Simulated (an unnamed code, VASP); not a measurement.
# Cross-check of MoS2 between VASP and the unnamed code

Wanted: the spread between two codes on one cell, functional and k mesh. The cell is taken from a series of runs on this material, whose earlier steps may have relaxed, scaled, displaced or heated it; both programs get it as it stands.

Main program and level: unnamed code; plane waves, with VASP 6.6.1 beside it; LDA.

## Step 1: The starting structure

The structure is hexagonal, space group P-6m2 (No. 187). The conventional cell has a = 3.184 Å, b = 3.184 Å, c = 27.962 Å, α = 90.00°, β = 90.00°, γ = 120.00°. Mo has 6 S at 2.39 Å nearest. Nearest to Mo lie 6 S at 2.39 Å. Nearest to S lie 3 Mo at 2.39 Å. S has 3 Mo at 2.39 Å nearest. Nearest to S lie 3 Mo at 2.39 Å. Farther neighbours and most contacts between anions are not listed.

## Step 2: unnamed code: single point, LDA, pair 1

The unnamed code runs on its PAW soft_1 files.

A single point takes one fixed geometry, so differences don't come from the geometry; what else differs is listed under the comparison.

Contents of input.yaml:

```yaml
crystal:
  lattice:
    - [3.1840155185, 0.0, 0.0]
    - [-1.5920077592, 2.757438325, 0.0]
    - [0.0, 0.0, 27.961510003]
  atoms:
    - { symbol: Mo, position: [0.6666666667, 0.3333333333, 0.0] }
    - { symbol: Mo, position: [0.3333333333, 0.6666666667, 0.7860922297] }
    - { symbol: Mo, position: [0.3333333333, 0.6666666667, 0.2139077703] }
    - { symbol: S, position: [0.3333333333, 0.6666666667, 0.0548280591] }
    - { symbol: S, position: [0.6666666667, 0.3333333333, 0.8409339377] }
    - { symbol: S, position: [0.6666666667, 0.3333333333, 0.2686411143] }
    - { symbol: S, position: [0.3333333333, 0.6666666667, 0.9451719409] }
    - { symbol: S, position: [0.6666666667, 0.3333333333, 0.7313588857] }
    - { symbol: S, position: [0.6666666667, 0.3333333333, 0.1590660623] }
kpoints:
  mp_grid: { grid: [12, 12, 2] }
  band_path:
    path:
      - [0.0, 0.0, 0.0]
      - [0.5, 0.0, 0.0]
      - [0.33333333, 0.33333333, 0.0]
      - [0.0, 0.0, 0.5]
      - [0.5, 0.0, 0.5]
      - [0.33333333, 0.33333333, 0.5]
    npoints: 1
hamiltonian:
  xc: lda
  pseudopotentials: { kind: paw, paw: { folder: soft_1 }, xc_functional: pbe }
scf:
  occupations: { method: fermi_dirac, width: 0.02 }
  n_extra_bands: 7
output:
  eigenvalues: true
  forces: true
  stress: true
```

Run with:

```
> dft run input.yaml --threads 3 --pin off --max-ram 92160MiB --backend cuda --events-out ev --progress --plain --runs-dir out --devices 1 --max-vram 13GiB
```

Numbers of over 12 decimals in the logs are rounded to 6 here.

Log:

```text
scf.n_extra_bands = 7 over 39 filled bands (N_el = 78.0): the run solves 46 bands
GPUs: using 1 of 1 available (devices: 1).
Engine: dft, x86_64-unknown-linux-gnu
Pseudopotentials: kind: paw
Pseudopotential: Mo, paw, valence charge 14, recommended cutoff 420 eV (normal), soft_1/Mo.paw
Pseudopotential: S, paw, valence charge 6, recommended cutoff 420 eV (normal), soft_1/S.paw
Functional definition: SPW92
  exchange = slater_x
  correlation = pw_c
device memory: the entry about to start is reckoned to put 5.3 GiB on a device that reports 31.2 GiB free (of which the cap on the GPU budget leaves the run 13.0 GiB)
GPU FFT provider: cuFFT
GPU libraries: cuBLAS 13.8.2, cuFFT 12.4.0, cuSOLVER 12.3.4
Crystal: 9 atoms, lattice volume = 245.494 Å³
Basis set: ecut = 420 eV, 4857 PW (Γ)
Bands: 46, of which v1, the nominal top of the filled ones, is band 39 counted from 1 (38 counted from 0)
Symmetry: 12 space group operations
Space group: P-6m2 (ITA 187), of the structure as read, at distance tolerance 6.3e-5 Å
k-points: 38 of 288 (time reversal used)
Non-local potential: Mo, projectors of the file, l = 0: 3, l = 1: 2, l = 2: 2, l = 3: 1
Non-local potential: S, projectors of the file, l = 0: 2, l = 1: 2, l = 2: 1
PAW form: soft (Blöchl's): semilocal exchange-correlation on the pseudo side does not see the compensation charge
PAW frozen core: Mo, regenerated for the run's functional, and the local potential with it (the file was generated under x = pbe(κ = 0.804, μ = 0.219515), c = pbe(β = 0.066725))
PAW frozen core: S, regenerated for the run's functional, and the local potential with it (the file was generated under x = pbe(κ = 0.804, μ = 0.219515), c = pbe(β = 0.066725))
PAW one-centre angular grid: Mo, 590 points (default); XC on 64 Gauss nodes
PAW one-centre angular grid: S, 110 points (default); XC on 64 Gauss nodes
Initial density: superposition of atomic densities (neutral atoms: chi_scale 0, normalization atom)
Initial wavefunctions: pseudopotential atomic-orbital guess
GPU buffer pool allocated for 110592 grid points (all kernels)
GPU transforms: local potential and band sums: pruned to the plane-wave sphere, on 24×24×192
Functional: x = slater, c = lda
SCF iter   1: F=—  HF=-19759.013332 eV  |F-HF|=—  |Δ(HF+E_count)|=         —  Δρ=7.10e-2  dr2=1.86e1  ethr=3.10e-3  ⟨swp⟩=8.5  Hψ=8902  notcnv=0
preconditioner: auto → Resta (q_TF=auto, 2.254 Å⁻¹)  ε∞=5.2  [insulator: Δε(μ)=0.873 eV  Ē_g=8.483 eV  σ=0.020 eV  W_gap=1.00  n_scr=20 (ndim 8)  ℏωp=17.4 eV  f_vac=0.346  D(μ)=0.00/eV (n_scr^D=0)  ε∞_Penn≈5.2  vacuum switching on, ρ_ref=5.2e-3 e/Å³]
SCF iter   2: F=—  HF=-19755.295510 eV  |F-HF|=—  |Δ(HF+E_count)|=    3.72e0  Δρ=2.77e-2  dr2=4.64e0  ethr=3.10e-3  ⟨swp⟩=4.0  Hψ=4392  notcnv=0  defer=60
SCF iter   3: F=—  HF=-19754.681412 eV  |F-HF|=—  |Δ(HF+E_count)|=   6.14e-1  Δρ=1.46e-2  dr2=4.89e-1  ethr=3.10e-3  ⟨swp⟩=3.3  Hψ=3082  notcnv=0  defer=48
SCF iter   4: F=—  HF=-19754.532145 eV  |F-HF|=—  |Δ(HF+E_count)|=   1.49e-1  Δρ=2.80e-3  dr2=4.42e-2  ethr=6.27e-4  ⟨swp⟩=2.6  Hψ=3224  notcnv=0  defer=48
SCF iter   5: F=—  HF=-19754.526618 eV  |F-HF|=—  |Δ(HF+E_count)|=   5.53e-3  Δρ=9.22e-4  dr2=4.44e-3  ethr=5.67e-5  ⟨swp⟩=3.3  Hψ=3312  notcnv=0  defer=48
SCF iter   6: F=—  HF=-19754.526565 eV  |F-HF|=—  |Δ(HF+E_count)|=   5.33e-5  Δρ=4.95e-4  dr2=3.05e-3  ethr=5.69e-6  ⟨swp⟩=2.6  Hψ=2737  notcnv=0  defer=48
SCF iter   7: F=—  HF=-19754.526312 eV  |F-HF|=—  |Δ(HF+E_count)|=   2.53e-4  Δρ=2.27e-4  dr2=2.48e-4  ethr=3.91e-6  ⟨swp⟩=2.0  Hψ=2269  notcnv=0  defer=48
SCF iter   8: F=—  HF=-19754.526182 eV  |F-HF|=—  |Δ(HF+E_count)|=   1.30e-4  Δρ=5.82e-5  dr2=2.35e-5  ethr=3.17e-7  ⟨swp⟩=2.3  Hψ=2581  notcnv=0  defer=48
SCF iter   9: F=—  HF=-19754.526430 eV  |F-HF|=—  |Δ(HF+E_count)|=   2.48e-4  Δρ=4.47e-5  dr2=1.23e-5  ethr=3.02e-8  ⟨swp⟩=2.4  Hψ=2937  notcnv=0  defer=48
SCF iter  10: F=—  HF=-19754.526429 eV  |F-HF|=—  |Δ(HF+E_count)|=   7.72e-7  Δρ=1.90e-5  dr2=1.85e-6  ethr=1.58e-8  ⟨swp⟩=2.1  Hψ=2214  notcnv=0  defer=48
SCF iter  11: F=—  HF=-19754.526429 eV  |F-HF|=—  |Δ(HF+E_count)|=   3.70e-8  Δρ=6.02e-6  dr2=1.81e-7  ethr=2.37e-9  ⟨swp⟩=2.1  Hψ=2410  notcnv=0  defer=48
SCF iter  12: F=-19754.526429 eV  HF=-19754.526429 eV  |F-HF|=1.28e-9  |Δ(HF+E_count)|=   5.59e-9  Δρ=9.52e-7  dr2=5.22e-9  ethr=1.28e-10  ⟨swp⟩=14.1  Hψ=8494  notcnv=0
SCF 1 converged in 12 iterations: F = -19754.526429 eV  dr2 = 5.22e-9
  greatest PAW one-centre occupation: 0.998 electrons in one spin orbital (limit 2), on the Mo atom at site 2 (counted from 0), in its partial waves of l = 0
device memory: the entry about to start is reckoned to put 3.8 GiB on a device that reports 35.4 GiB free (of which the cap on the GPU budget leaves the run 13.0 GiB)
NSCF: frozen V_eff on 6 k-points
SCF converged after 12 iterations
Free energy (F): -19754.526429 eV
Harris-Foulkes:  -19754.526429 eV  (|F-HF|=1.28e-9)
Internal energy: -19754.526429 eV  (E = F + TS)
E sigma→0 (E₀):  -19754.526429 eV
Fermi energy:    5.561878 eV
--- Per-component energies (eV) ---
  E_band       = -922.243475
  E_kinetic    = 1907.383697
  E_local      = -47479.763566  (includes V_loc(G=0)·N_el)
  E_nonlocal   = 672.670105
  E_hartree    = 22842.860167
  E_xc         = -1056.723757
  E_vxc        = -1158.206522  (∫ρ·V_xc dr)
  E_paw        = -12760.398079  (= ΣΔE_a)
  E_vpaw       = -550.043359  (= ΣTr[D̂ρ^β])
  E_aug_tail   = 0.000113  (compensation charges beyond the density's cutoff)
  E_ewald      = 16117.107258
  E_core_change = 2.337633  (= ΣΔE_core)
  E_smearing   = -0.000000  (= −TS)
  E_closure    = -0.000000  (closes the sum)
  Σ components = -19754.526429   (vs F -19754.526429, Δ=0.00e0)
--- Forces (eV/Å), atoms counted from 1 ---
  atom   1  Mo     0.00000000     0.00000000     0.00000000
  atom   2  Mo    -0.00000000    -0.00000000    -0.00104382
  atom   3  Mo    -0.00000000    -0.00000000     0.00104382
  atom   4  S     -0.00000000     0.00000000    -0.00315120
  atom   5  S      0.00000000    -0.00000000    -0.00151005
  atom   6  S      0.00000000    -0.00000000    -0.00012850
  atom   7  S     -0.00000000     0.00000000     0.00315120
  atom   8  S      0.00000000    -0.00000000     0.00012850
  atom   9  S      0.00000000    -0.00000000     0.00151005
  max |Σ_I F_I| component: 1.02e-16 eV/Å
--- Stress (GPa, compression-positive) ---
       -3.570435       0.000000       0.000000
       -0.000000      -3.570435       0.000000
        0.000000       0.000000       0.009663
  P = ⅓ Tr σ = -2.3771 GPa (-23.771 kbar)
--- Band table (eV; the first three rows and the last of 38) ---
  k-point 0: bands = [... 35 lower, 3.5730, 4.2427, 4.8910, 5.2063, 7.1288, 7.1288, 7.1491, 7.1491, ... 3 higher]
  k-point 1: bands = [... 35 lower, 3.5730, 4.2427, 4.8910, 5.2063, 7.1288, 7.1288, 7.1491, 7.1491, ... 3 higher]
  k-point 2: bands = [... 35 lower, 3.7551, 4.2264, 4.7664, 4.9802, 7.0140, 7.0304, 7.0467, 7.2300, ... 3 higher]
  k-point 37: bands = [... 35 lower, 2.4756, 4.2424, 4.3164, 4.3861, 5.9519, 5.9540, 5.9542, 7.0374, ... 3 higher]
```

Elapsed: 16 s, on 1 × NVIDIA H100 80GB HBM3 (shared by up to 6 runs) with 3 threads of AMD EPYC 7R13 (Zen 3), shared host; peak memory 0.94 GiB.

In the SCF lines HF is the Harris–Foulkes energy and dr2 the Hartree energy of the density residual, in eV; the loop may stop once dr2 is under the threshold and the program's other checks hold. Hψ counts applications of the Hamiltonian.

## Step 3: VASP: single point, LDA, pair 1

The same cell, functional (in two slightly different forms), mesh and smearing now go to VASP, with its own data sets.

Lines of VASP's logs that name or quote its potential files are left out.

Contents of INCAR:

```
SYSTEM = MoS2
PREC = Accurate
ENCUT = 500
EDIFF = 1E-06
NELM = 120
ISMEAR = -1
SIGMA = 0.02
LREAL = .FALSE.
ALGO = Normal
GGA = PW92
NBANDS = 48
LASPH = .TRUE.
LORBIT = 11
LWAVE = .FALSE.
LCHARG = .FALSE.
ISIF = 2
GGA_COMPAT = .FALSE.
EFERMI = MIDGAP
KPAR = 2
```

Contents of POSCAR:

```
MoS2
1.0
    3.1840155185      0.0000000000      0.0000000000
   -1.5920077592      2.7574383250      0.0000000000
    0.0000000000      0.0000000000     27.9615100030
Mo S
3 6
Direct
    0.6666666667      0.3333333333      0.0000000000
    0.3333333334      0.6666666666      0.7860922297
    0.3333333334      0.6666666666      0.2139077703
    0.3333333334      0.6666666666      0.0548280591
    0.6666666667      0.3333333333      0.8409339377
    0.6666666667      0.3333333333      0.2686411143
    0.3333333334      0.6666666666      0.9451719409
    0.6666666667      0.3333333333      0.7313588857
    0.6666666667      0.3333333333      0.1590660623
```

Contents of KPOINTS:

```
Automatic mesh
0
Gamma
12 12 2
0 0 0
```

PAW data sets: Mo_sv and S (LDA family, release 64).

Run with:

```
> mpirun -np 2 vasp_std
```

Log:

```text
[banner, memory and clock lines left out]
running    2 mpi-ranks, on    1 nodes
 distrk:  each k-point on    1 cores,    2 groups
 distr:  one band on    1 cores,    1 groups

 POSCAR found type information on POSCAR MoS
 POSCAR found :  2 types and       9 ions
|                                                                             |
|               ----> ADVICE to this user running VASP <----                  |
|                                                                             |
|     You enforced a specific xc type in the INCAR file but a different       |
|     [... a line on the potential file left out ...]
|     I HOPE YOU KNOW WHAT YOU ARE DOING!                                     |
|                                                                             |

 LDA part: xc-table for (Slater(with rela. corr.)+PW92), standard interpolation
 POSCAR, INCAR and KPOINTS ok, starting setup
 FFT: planning ... GRIDC
 FFT: planning ... GRID_SOFT
 FFT: planning ... GRID
 WAVECAR not read
 entering main loop
       N       E                     dE             d eps       ncg     rms          rms(c)
DAV:   1     0.710132337113E+03    0.71013E+03   -0.41551E+04  4176   0.141E+03
DAV:   2    -0.266993418981E+02   -0.73683E+03   -0.71544E+03  4360   0.375E+02
DAV:   3    -0.759304261886E+02   -0.49231E+02   -0.48302E+02  4632   0.853E+01
DAV:   4    -0.776537479504E+02   -0.17233E+01   -0.17124E+01  4608   0.156E+01
DAV:   5    -0.777158857257E+02   -0.62138E-01   -0.62072E-01  4776   0.287E+00    0.434E+01
DAV:   6    -0.743117752244E+02    0.34041E+01   -0.27933E+01  4216   0.257E+01    0.150E+01
DAV:   7    -0.737324123725E+02    0.57936E+00   -0.11239E+01  4176   0.167E+01    0.108E+01
DAV:   8    -0.732081196914E+02    0.52429E+00   -0.19685E+00  4416   0.723E+00    0.273E+00
DAV:   9    -0.732215097876E+02   -0.13390E-01   -0.20109E-01  4792   0.168E+00    0.135E+00
DAV:  10    -0.732083208376E+02    0.13189E-01   -0.59209E-02  4488   0.128E+00    0.371E-01
DAV:  11    -0.732081997139E+02    0.12112E-03   -0.37828E-03  5160   0.291E-01    0.177E-01
DAV:  12    -0.732080293219E+02    0.17039E-03   -0.74624E-04  4456   0.122E-01    0.693E-02
DAV:  13    -0.732080414277E+02   -0.12106E-04   -0.10765E-04  4528   0.432E-02    0.474E-02
DAV:  14    -0.732080961281E+02   -0.54700E-04   -0.18765E-04  4184   0.533E-02    0.203E-02
DAV:  15    -0.732081512019E+02   -0.55074E-04   -0.19216E-05  4176   0.166E-02    0.150E-02
DAV:  16    -0.732082449069E+02   -0.93705E-04   -0.23018E-05  3744   0.144E-02    0.709E-03
DAV:  17    -0.732083205379E+02   -0.75631E-04   -0.19101E-05  3776   0.113E-02    0.624E-03
DAV:  18    -0.732083764717E+02   -0.55934E-04   -0.37362E-06  3544   0.478E-03    0.547E-03
DAV:  19    -0.732084112904E+02   -0.34819E-04   -0.91303E-07  2808   0.376E-03    0.221E-03
DAV:  20    -0.732084505020E+02   -0.39212E-04   -0.15556E-06  2944   0.324E-03    0.248E-03
DAV:  21    -0.732084627171E+02   -0.12215E-04   -0.38201E-07  2656   0.209E-03    0.196E-03
DAV:  22    -0.732084673336E+02   -0.46165E-05   -0.13796E-07  2504   0.930E-04    0.694E-04
DAV:  23    -0.732084696013E+02   -0.22677E-05   -0.11730E-07  2480   0.788E-04    0.467E-04
DAV:  24    -0.732084697462E+02   -0.14493E-06   -0.14198E-08  2280   0.338E-04
   1 F= -.73208470E+02 E0= -.73208470E+02  d E =-.151846E-09
```

OUTCAR, selected parts (step 3):

```text
ion  position               nearest neighbor table
   1  0.667  0.333  0.000-   4 2.39   7 2.39   4 2.39   7 2.39   4 2.39   7 2.39
   2  0.333  0.667  0.786-   8 2.39   8 2.39   8 2.39   5 2.39   5 2.39   5 2.39
   3  0.333  0.667  0.214-   6 2.39   6 2.39   6 2.39   9 2.39   9 2.39   9 2.39
   4  0.333  0.667  0.055-   1 2.39   1 2.39   1 2.39
   5  0.667  0.333  0.841-   2 2.39   2 2.39   2 2.39
   6  0.667  0.333  0.269-   3 2.39   3 2.39   3 2.39
   7  0.333  0.667  0.945-   1 2.39   1 2.39   1 2.39
   8  0.667  0.333  0.731-   2 2.39   2 2.39   2 2.39
   9  0.667  0.333  0.159-   3 2.39   3 2.39   3 2.39

  LATTYP: Found a hexagonal cell.
 ALAT       =     3.1840155185
 C/A-ratio  =     8.7818384805

 Subroutine GETGRP returns: Found 12 space group operations
 (whereof 12 operations were pure point group operations)

The static configuration has the point symmetry D_3h.

 Found     38 irreducible k-points:

   k-points           NKPTS =     38   k-points in BZ     NKDIM =     38   number of bands    NBANDS=     48

   dimension x,y,z NGX =    24 NGY =   24 NGZ =  210
   dimension x,y,z NGXF=    48 NGYF=   48 NGZF=  420

   ENCUT  =  500.0 eV  36.75 Ry    6.06 a.u.   5.81  5.81 50.98*2*pi/ulx,y,z

   NELECT =      78.0000    total number of electrons

 k-points in reciprocal lattice and weights: Automatic mesh
   0.00000000  0.00000000  0.00000000       0.003
   0.08333333  0.00000000  0.00000000       0.021
   0.16666667  0.00000000  0.00000000       0.021
   0.25000000 -0.00000000  0.00000000       0.021
   0.33333333  0.00000000  0.00000000       0.021
   0.41666667  0.00000000  0.00000000       0.021
   0.50000000 -0.00000000  0.00000000       0.010
   0.08333333  0.08333333  0.00000000       0.021
   0.16666667  0.08333333  0.00000000       0.042
[...]
0.33333333  0.25000000  0.50000000       0.042
   0.33333333  0.33333333  0.50000000       0.007

 average (electrostatic) potential at core
       1 -79.3189       2 -79.3156       3 -79.3156       4 -89.4474       5 -89.4410
       6 -89.4159       7 -89.4474       8 -89.4159       9 -89.4410

 E-fermi :   3.4068

 k-point     1 :       0.0000    0.0000    0.0000
  band No.  band energies     occupation
    ...
     35       0.6276      2.00000
     36       1.4115      2.00000
     37       2.0820      2.00000
     38       2.7273      2.00000
     39       3.0420      2.00000
     40       4.9736      0.00000
     41       4.9736      0.00000
     42       4.9939      0.00000
     43       4.9939      0.00000
     44       5.0068      0.00000
    ...

 k-point     2 :       0.0833    0.0000    0.0000
  band No.  band energies     occupation
    ...
     35       1.0220      2.00000
     36       1.5937      2.00000
     37       2.0656      2.00000
     38       2.6025      2.00000
     39       2.8162      2.00000
     40       4.8612      0.00000
     41       4.8777      0.00000
     42       4.8946      0.00000
     43       5.0757      0.00000
     44       5.0832      0.00000
    ...

 k-point     3 :       0.1667    0.0000    0.0000
  band No.  band energies     occupation
    ...
     35       1.1733      2.00000
     36       1.6127      2.00000
     37       1.9176      2.00000
     38       2.1551      2.00000
     39       2.1999      2.00000
     40       4.5202      0.00000
     41       4.6461      0.00000
     42       4.7730      0.00000
     43       4.7781      0.00000
     44       4.8069      0.00000
    ...

  Total       -5.4817652     -5.4817652     -0.0732803     -0.0000000      0.0000000      0.0000000
  in kB      -35.7758042    -35.7758042     -0.4782511     -0.0000000      0.0000000      0.0000000
  external PRESSURE =     -24.0099532 kB  Pullay stress =       0.0000000 kB

  energy-cutoff  :      500.00
  volume of cell :      245.49
      direct lattice vectors                 reciprocal lattice vectors
     3.184015518  0.000000000  0.000000000     0.314068821  0.181327718  0.000000000
    -1.592007759  2.757438325  0.000000000     0.000000000  0.362655437  0.000000000
     0.000000000  0.000000000 27.961510003     0.000000000  0.000000000  0.035763448

 POSITION                                       TOTAL-FORCE (eV/Angst)
 -----------------------------------------------------------------------------------
      1.59201      0.91915      0.00000         0.000000      0.000000      0.000000
      0.00000      1.83829     21.98033        -0.000000     -0.000000     -0.001978
      0.00000      1.83829      5.98118         0.000000     -0.000000      0.001978
      0.00000      1.83829      1.53308         0.000000      0.000000     -0.007210
      1.59201      0.91915     23.51378        -0.000000      0.000000     -0.005491
      1.59201      0.91915      7.51161         0.000000      0.000000     -0.002729
      0.00000      1.83829     26.42843         0.000000      0.000000      0.007210
      1.59201      0.91915     20.44990        -0.000000      0.000000      0.002729
      1.59201      0.91915      4.44773        -0.000000      0.000000      0.005491
 -----------------------------------------------------------------------------------
    total drift:                               -0.000002      0.000001      0.000000

  FREE ENERGIE OF THE ION-ELECTRON SYSTEM (eV)
  ---------------------------------------------------
  free  energy   TOTEN  =       -73.2084697462 eV

  energy  without entropy=      -73.2084697460  energy(sigma->0) =      -73.20846975

 total charge
# of ion       s       p       d       tot
------------------------------------------
    1        2.299   6.225   3.993  12.516
    2        2.299   6.225   3.992  12.517
    3        2.299   6.225   3.992  12.517
    4        1.362   2.334   0.000   3.696
    5        1.362   2.334   0.000   3.697
    6        1.361   2.339   0.000   3.700
    7        1.362   2.334   0.000   3.696
    8        1.361   2.339   0.000   3.700
    9        1.362   2.334   0.000   3.697
--------------------------------------------------
tot         15.067  32.691  11.977  59.735

[... 3 further parts left out ...]
```

This run has no spin polarisation, so a moment on Mo, if there is one, isn't seen.

## Step 4: Differences

Known differences besides the potentials themselves: the cutoff is 420 eV in the unnamed code and 500 eV in VASP; VASP's log shows a relativistic correction to its local exchange, the unnamed code's none. Total energies have different zeros and are not compared.

Compared:

```tsv
quantity	unnamed code	VASP	difference
pressure (GPa)	-2.38	-2.40	+0.02
gap on the k mesh (eV)	0.746	0.759	-0.014
```

The largest component of a force difference here is 4 meV/Å. A gap on the mesh is an upper bound, since the band edges may lie between its points.

(Continued in part 2 of 2.)

[Lines on the potential files, build, host, timing and source positions are cut from VASP's logs without a mark.]

[Logs are printed without paths, hosts, clocks, repeated set-up lines and the standing remarks that a program may print on its own settings, such as how far it seeks lower states.]

[Hosts, paths, dates, database ids (printed as entryN), source tags and the programs' standing remarks are cut or masked in the printed files.]

[VASP runs that did not converge can be left out without a line of their own.]
